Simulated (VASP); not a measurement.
**BaTiO3 in VASP: how settings move the PBE single point**

Aim: see what changed inputs do to the PBE single point of BaTiO3 (cubic perovskite), under -3.0 % equal strain in all directions.

Program: VASP 6.6.1. PAW datasets, plane waves. (Simulation; spin polarisation is off.)

**Experimental background.**

Bulk $\mathrm{BaTiO_3}$ is a cubic perovskite ($Pm\bar{3}m$) above its Curie point and tetragonal just below it. In single crystals made by solid-state growth, the permittivity at 500 kHz peaks near $136\,^{\circ}\mathrm{C}$ on cooling, while the longitudinal acoustic mode seen by Brillouin scattering jumps near $132\,^{\circ}\mathrm{C}$ [3]. The dielectric constant of a sintered ceramic also places the transition at $132\,^{\circ}\mathrm{C}$ [4]. Calorimetry on a commercial reagent gives 398 K [2], but its 25 K steps fix the transition less closely. Above the transition, the Brillouin shifts for phonons along $\langle 100\rangle$, in backscattering at 532 nm, are about 53 GHz (longitudinal) and 41 GHz (transverse) [3]. A static calculation on the ideal cubic cell finds unstable polar modes, which anharmonic motion stabilises in the hot crystal.

At room temperature the bulk is tetragonal, but fine powders can look cubic. Diffuse reflectance of nanocrystalline powders described as cubic, read from the first derivative of the spectrum, gives optical gaps of 3.20 eV for a sol-gel product calcined at $700\,^{\circ}\mathrm{C}$, with minor $\mathrm{Ba_2TiO_4}$, and 3.28 eV for a commercial nanocrystalline reference [1]. Kubelka-Munk analysis of the same samples gives gaps 0.1 to 0.2 eV lower [1], so the choice of reading matters about as much as the difference between the powders. Local off-centring of titanium, which can persist in powders that look cubic on average, tends to widen the gap relative to the ideal cubic cell.

Sources

[1] "Influence of Rapid Heat Treatment on the Photocatalytic Activity and Stability of Barium Titanates Against a Broad Range of Pollutants" (2024, doi:10.3390/molecules29225350)
[2] "Heat Capacity and Thermodynamic Functions of Titanium-Manganites of Lanthanum, Lithium and Sodium of LaLi2TiMnO6 and LaNa2TiMnO6" (2023, doi:10.3390/molecules28135194)
[3] "Precursor Phenomena of Barium Titanate Single Crystals Grown Using a Solid-State Single Crystal Growth Method Studied with Inelastic Brillouin Light Scattering and Birefringence Measurements" (2018, doi:10.3390/molecules23123171)
[4] "BaTiO3 Functional Perovskite as Photocathode in Microbial Fuel Cells for Energy Production and Wastewater Treatment" (2023, doi:10.3390/molecules28041894)

The runs below aren't set against these values.

### 1 The system as given

The cell comes from an earlier relaxation with r2SCAN in another program.

It is cubic, Pm-3m (No. 221); conventional cell a = 3.874 Å, 11.63 Å³ an atom. Near Ba stand 12 O at 2.74 Å; near Ti stand 6 O at 1.94 Å; near O stand 2 Ti at 1.94 Å and 4 Ba at 2.74 Å.

Structure file:

```
CELL_PARAMETERS angstrom
3.87427 0.00000 0.00000
0.00000 3.87427 0.00000
0.00000 0.00000 3.87427
ATOMIC_POSITIONS crystal
Ba 0.00000 0.00000 0.00000
Ti 0.50000 0.50000 0.50000
O 0.50000 0.50000 0.00000
O 0.50000 0.00000 0.50000
O 0.00000 0.50000 0.50000
```

### 2 Reference

INCAR

```
ENCUT = 520.000000
SIGMA = 0.020000
EDIFF = 1.00e-07
GGA = PE
PREC = Accurate
IBRION = -1
ISIF = 2
ISMEAR = -1
NBANDS = 28
NELM = 120
NSW = 0
LASPH = .TRUE.
LCHARG = .FALSE.
LWAVE = .FALSE.
LREAL = .FALSE.
```

KPOINTS

```
KPOINTS created by Atomic Simulation Environment
0
Gamma
6 6 6
0 0 0
```

POSCAR

```
Ba Ti O
 1.0000000000000000
     3.8742736247999998    0.0000000000000000    0.0000000000000000
     0.0000000000000000    3.8742736247999998    0.0000000000000000
     0.0000000000000000    0.0000000000000000    3.8742736247999998
 Ba  Ti  O
   1   1   3
Cartesian
  0.0000000000000000  0.0000000000000000  0.0000000000000000
  1.9371368123999997  1.9371368123999997  1.9371368123999997
  1.9371368123999997  1.9371368123999997  0.0000000000000000
  1.9371368123999997  0.0000000000000000  1.9371368123999997
  0.0000000000000000  1.9371368123999997  1.9371368123999997
```

A file KPOINTS_OPT adds named points for the levels; it doesn't enter the self-consistent loop.

Potentials: the recommended PBE PAW datasets, 40 valence electrons.

Launch:

```
> mpirun -np 1 vasp_std
```

The closing lines of the self-consistent loop in OSZICAR:

```text
DAV:  15    -0.394446121400E+02    0.20289E-05   -0.28169E-06  1312   0.165E-02    0.130E-02
DAV:  16    -0.394446099952E+02    0.21448E-05   -0.43726E-06  1432   0.228E-02    0.284E-03
DAV:  17    -0.394446100045E+02   -0.93187E-08   -0.27023E-07  1216   0.362E-03
   1 F= -.39444610E+02 E0= -.39444610E+02  d E =-.429318E-13
```

Run time: 41 s. Hardware: 1 MPI rank of Intel Xeon Platinum 8488C, shared host; peak memory 0.2 GiB.

It gives: energy (σ→0) -39.4446 eV, pressure 25.58 GPa, gap on the mesh 1.93 eV.

### 3 Altered input 1

INCAR, as its differences from that of step 2:

```diff
@@ -15 +15,2 @@
 LREAL = .FALSE.
+MAXMIX = 10
```

KPOINTS

```
KPOINTS created by Atomic Simulation Environment
0
Monkhorst-Pack
6 6 6
0 0 0
```

POSCAR is that of step 2.

Launch:

```
> mpirun -np 1 vasp_std
```

Printed to the terminal (iteration lines stand in OSZICAR):

```text
POSCAR found type information on POSCAR BaTiO
 POSCAR found :  3 types and       5 ions
 LDA part: xc-table for (Slater+PW92), standard interpolation
 POSCAR, INCAR and KPOINTS ok, starting setup
 FFT: planning ... GRIDC
 FFT: planning ... GRID_SOFT
 FFT: planning ... GRID
 WAVECAR not read
 entering main loop
```

OSZICAR:

```text
N       E                     dE             d eps       ncg     rms          rms(c)
DAV:   1     0.438303270963E+03    0.43830E+03   -0.21063E+04   560   0.158E+03
DAV:   2    -0.390169910009E+01   -0.44220E+03   -0.41938E+03   624   0.440E+02
DAV:   3    -0.480366471916E+02   -0.44135E+02   -0.43775E+02   804   0.135E+02
DAV:   4    -0.500170755858E+02   -0.19804E+01   -0.19761E+01   840   0.243E+01
DAV:   5    -0.500657647825E+02   -0.48689E-01   -0.48680E-01   764   0.316E+00    0.255E+01
DAV:   6    -0.394659898466E+02    0.10600E+02   -0.52650E+01   764   0.708E+01    0.100E+01
DAV:   7    -0.395027250672E+02   -0.36735E-01   -0.74163E+00   696   0.206E+01    0.757E+00
DAV:   8    -0.394384216385E+02    0.64303E-01   -0.85630E-01   704   0.888E+00    0.257E+00
DAV:   9    -0.394574953043E+02   -0.19074E-01   -0.17993E-01   712   0.296E+00    0.101E+00
DAV:  10    -0.394484581311E+02    0.90372E-02   -0.67193E-02   736   0.211E+00    0.515E-01
DAV:  11    -0.394462875383E+02    0.21706E-02   -0.14683E-02   852   0.107E+00    0.122E-01
DAV:  12    -0.394459591550E+02    0.32838E-03   -0.20504E-03   688   0.488E-01    0.762E-02
DAV:  13    -0.394459784060E+02   -0.19251E-04   -0.12981E-04   736   0.883E-02    0.293E-02
DAV:  14    -0.394459669269E+02    0.11479E-04   -0.62776E-05   632   0.453E-02    0.503E-03
DAV:  15    -0.394459690246E+02   -0.20977E-05   -0.72156E-06   684   0.268E-02    0.150E-02
DAV:  16    -0.394459670150E+02    0.20095E-05   -0.51906E-06   740   0.238E-02    0.281E-03
DAV:  17    -0.394459670132E+02    0.18667E-08   -0.24242E-07   624   0.373E-03
   1 F= -.39445967E+02 E0= -.39445967E+02  d E =-.473757E-11
```

From OUTCAR:

```text
k-points           NKPTS =     10   k-points in BZ     NKDIM =     10   number of bands    NBANDS=     28

   NELECT =      40.0000    total number of electrons

   dimension x,y,z NGX =    30 NGY =   30 NGZ =   30
   dimension x,y,z NGXF=    60 NGYF=   60 NGZF=   60

  energy-cutoff  :      520.00
  volume of cell :       58.15
      direct lattice vectors                 reciprocal lattice vectors
     3.874273625  0.000000000  0.000000000     0.258112900  0.000000000  0.000000000
     0.000000000  3.874273625  0.000000000     0.000000000  0.258112900  0.000000000
     0.000000000  0.000000000  3.874273625     0.000000000  0.000000000  0.258112900

 k-points in reciprocal lattice and weights: KPOINTS created by Atomic Simulation Env
   0.08333333  0.08333333  0.08333333       0.037
   0.25000000  0.08333333  0.08333333       0.111
   0.41666667  0.08333333  0.08333333       0.111
   0.25000000  0.25000000  0.08333333       0.111
   0.41666667  0.25000000  0.08333333       0.222
   0.41666667  0.41666667  0.08333333       0.111
   0.25000000  0.25000000  0.25000000       0.037
   0.41666667  0.25000000  0.25000000       0.111
   0.41666667  0.41666667  0.25000000       0.111
   0.41666667  0.41666667  0.41666667       0.037

 E-fermi :   4.9868

 k-point     1 :       0.0833    0.0833    0.0833
  band No.  band energies     occupation
      1     -51.5883      2.00000
      2     -27.8675      2.00000
      3     -27.8667      2.00000
      4     -27.8667      2.00000
      5     -19.9681      2.00000
      6     -12.4879      2.00000
      7     -11.8410      2.00000
      8     -11.8410      2.00000
      9      -5.1914      2.00000
     10      -5.1914      2.00000
     11      -5.0248      2.00000
     12       2.0634      2.00000
     13       2.2909      2.00000
     14       2.2909      2.00000
     15       2.9748      2.00000
     16       2.9748      2.00000
     17       3.4413      2.00000
     18       4.0555      2.00000
     19       4.3818      2.00000
     20       4.3818      2.00000
     21       6.8483      0.00000
     22       6.9071      0.00000
     23       6.9071      0.00000
     24       9.5740      0.00000
     25       9.5740      0.00000
     26      10.2450      0.00000
     27      10.2450      0.00000
     28      13.4468      0.00000

[... the tables of k-points 2 to 10 left out ...]

  Total        9.2786301      9.2786301      9.2786301     -0.0000000     -0.0000000     -0.0000000
  in kB      255.6369197    255.6369197    255.6369197     -0.0000000     -0.0000000     -0.0000000
  external PRESSURE =     255.6369197 kB  Pullay stress =       0.0000000 kB

 POSITION                                       TOTAL-FORCE (eV/Angst)
 -----------------------------------------------------------------------------------
      0.00000      0.00000      0.00000         0.000000      0.000000      0.000000
      1.93714      1.93714      1.93714         0.000000      0.000000      0.000000
      1.93714      1.93714      0.00000         0.000000      0.000000      0.000000
      1.93714      0.00000      1.93714         0.000000      0.000000      0.000000
      0.00000      1.93714      1.93714         0.000000      0.000000      0.000000
 -----------------------------------------------------------------------------------
    total drift:                                0.000000      0.000000     -0.000000

  FREE ENERGIE OF THE ION-ELECTRON SYSTEM (eV)
  ---------------------------------------------------
  free  energy   TOTEN  =       -39.4459670132 eV

  energy  without entropy=      -39.4459670132  energy(sigma->0) =      -39.44596701
```

It took 19 s on 1 MPI rank of Intel Xeon Platinum 8488C, shared host; peak memory 0.17 GiB.

Changed: MAXMIX = 10, shifted mesh. VASP runs to the end. Against the reference the energy moves by -0.3 meV/atom; the gap on the mesh goes from 1.93 to 2.32 eV.

### 4 Altered input 2

INCAR

```
ENCUT = 520.000000
SIGMA = 0.020000
IBRION = -1
ISIF = 2
ISMEAR = -1
NBANDS = 28
NELM = 120
NSW = 0
LASPH = .TRUE.
LCHARG = .FALSE.
LWAVE = .FALSE.
LREAL = .FALSE.
EDIFF = 1e-06
PREC = Medium
GGA = PE
```

KPOINTS is that of step 2.

POSCAR is that of step 2.

Launch:

```
> mpirun -np 1 vasp_std
```

Printed to the terminal (iteration lines stand in OSZICAR):

```text
POSCAR found type information on POSCAR BaTiO
 POSCAR found :  3 types and       5 ions
 LDA part: xc-table for (Slater+PW92), standard interpolation
 POSCAR, INCAR and KPOINTS ok, starting setup
 FFT: planning ... GRIDC
 FFT: planning ... GRID_SOFT
 FFT: planning ... GRID
 WAVECAR not read
 entering main loop
```

OSZICAR:

```text
N       E                     dE             d eps       ncg     rms          rms(c)
DAV:   1     0.441432292537E+03    0.44143E+03   -0.21074E+04  1120   0.158E+03
DAV:   2    -0.452028921593E+01   -0.44595E+03   -0.42444E+03  1280   0.441E+02
DAV:   3    -0.476974826733E+02   -0.43177E+02   -0.42809E+02  1548   0.136E+02
DAV:   4    -0.500015831465E+02   -0.23041E+01   -0.22999E+01  1672   0.252E+01
DAV:   5    -0.500649991262E+02   -0.63416E-01   -0.63401E-01  1452   0.366E+00    0.256E+01
DAV:   6    -0.394354739583E+02    0.10630E+02   -0.53070E+01  1480   0.706E+01    0.100E+01
DAV:   7    -0.395064864585E+02   -0.71013E-01   -0.75902E+00  1380   0.207E+01    0.761E+00
DAV:   8    -0.394312876777E+02    0.75199E-01   -0.76768E-01  1372   0.840E+00    0.272E+00
DAV:   9    -0.394550838741E+02   -0.23796E-01   -0.17194E-01  1380   0.284E+00    0.963E-01
DAV:  10    -0.394467681678E+02    0.83157E-02   -0.66073E-02  1448   0.213E+00    0.448E-01
DAV:  11    -0.394450976321E+02    0.16705E-02   -0.84960E-03  1640   0.840E-01    0.590E-02
DAV:  12    -0.394450336544E+02    0.63978E-04   -0.14847E-03  1344   0.424E-01    0.109E-01
DAV:  13    -0.394449698176E+02    0.63837E-04   -0.29386E-04  1476   0.147E-01    0.120E-02
DAV:  14    -0.394449757165E+02   -0.58989E-05   -0.40334E-05  1268   0.627E-02    0.241E-02
DAV:  15    -0.394449736870E+02    0.20295E-05   -0.27191E-06  1108   0.165E-02    0.129E-02
DAV:  16    -0.394449715516E+02    0.21354E-05   -0.39484E-06  1056   0.222E-02    0.278E-03
DAV:  17    -0.394449715808E+02   -0.29252E-07   -0.43763E-07   680   0.460E-03
   1 F= -.39444972E+02 E0= -.39444972E+02  d E =-.430533E-13
```

OUTCAR, selected sections:

```text
k-points           NKPTS =     20   k-points in BZ     NKDIM =     20   number of bands    NBANDS=     28

   NELECT =      40.0000    total number of electrons

   dimension x,y,z NGX =    24 NGY =   24 NGZ =   24
   dimension x,y,z NGXF=    32 NGYF=   32 NGZF=   32

  energy-cutoff  :      520.00
  volume of cell :       58.15
      direct lattice vectors                 reciprocal lattice vectors
     3.874273625  0.000000000  0.000000000     0.258112900  0.000000000  0.000000000
     0.000000000  3.874273625  0.000000000     0.000000000  0.258112900  0.000000000
     0.000000000  0.000000000  3.874273625     0.000000000  0.000000000  0.258112900

 k-points in reciprocal lattice and weights: KPOINTS created by Atomic Simulation Env
   0.00000000  0.00000000  0.00000000       0.005
   0.16666667  0.00000000  0.00000000       0.028
   0.33333333  0.00000000  0.00000000       0.028
   0.50000000  0.00000000  0.00000000       0.014
   0.16666667  0.16666667  0.00000000       0.056
   0.33333333  0.16666667  0.00000000       0.111
   0.50000000  0.16666667  0.00000000       0.056
   0.33333333  0.33333333  0.00000000       0.056
[... 12 more k-points ...]

 E-fermi :   5.1676

 k-point     1 :       0.0000    0.0000    0.0000
  band No.  band energies     occupation
      1     -51.5917      2.00000
      2     -27.8645      2.00000
      3     -27.8645      2.00000
      4     -27.8645      2.00000
      5     -20.0062      2.00000
      6     -12.4700      2.00000
      7     -11.8537      2.00000
      8     -11.8537      2.00000
      9      -5.2016      2.00000
     10      -5.2016      2.00000
     11      -5.2016      2.00000
     12       2.4133      2.00000
     13       2.4133      2.00000
     14       2.4133      2.00000
     15       3.3665      2.00000
     16       3.3665      2.00000
     17       3.3665      2.00000
     18       4.5872      2.00000
     19       4.5872      2.00000
     20       4.5872      2.00000
     21       6.5560      0.00000
     22       6.5560      0.00000
     23       6.5560      0.00000
     24       9.2094      0.00000
     25       9.2094      0.00000
     26       9.7979      0.00000
     27       9.7979      0.00000
     28      13.1541      0.00000

[... the tables of k-points 2 to 20 left out ...]

  Total        9.2806604      9.2806604      9.2806604     -0.0000000     -0.0000000      0.0000000
  in kB      255.6928557    255.6928557    255.6928557     -0.0000000     -0.0000000      0.0000000
  external PRESSURE =     255.6928557 kB  Pullay stress =       0.0000000 kB

 POSITION                                       TOTAL-FORCE (eV/Angst)
 -----------------------------------------------------------------------------------
      0.00000      0.00000      0.00000         0.000000      0.000000      0.000000
      1.93714      1.93714      1.93714         0.000000      0.000000      0.000000
      1.93714      1.93714      0.00000         0.000000      0.000000      0.000000
      1.93714      0.00000      1.93714         0.000000      0.000000      0.000000
      0.00000      1.93714      1.93714         0.000000      0.000000      0.000000
 -----------------------------------------------------------------------------------
    total drift:                                0.000000      0.000000      0.000000

  FREE ENERGIE OF THE ION-ELECTRON SYSTEM (eV)
  ---------------------------------------------------
  free  energy   TOTEN  =       -39.4449715808 eV

  energy  without entropy=      -39.4449715808  energy(sigma->0) =      -39.44497158
```

Run time: 18 s. Hardware: 1 MPI rank of Intel Xeon Platinum 8488C, shared host; peak memory 0.14 GiB.

Changed: EDIFF = 1e-06, PREC = Medium. VASP runs to the end. Against the reference the energy moves by -0.1 meV/atom.

[end of part 1 of 2]
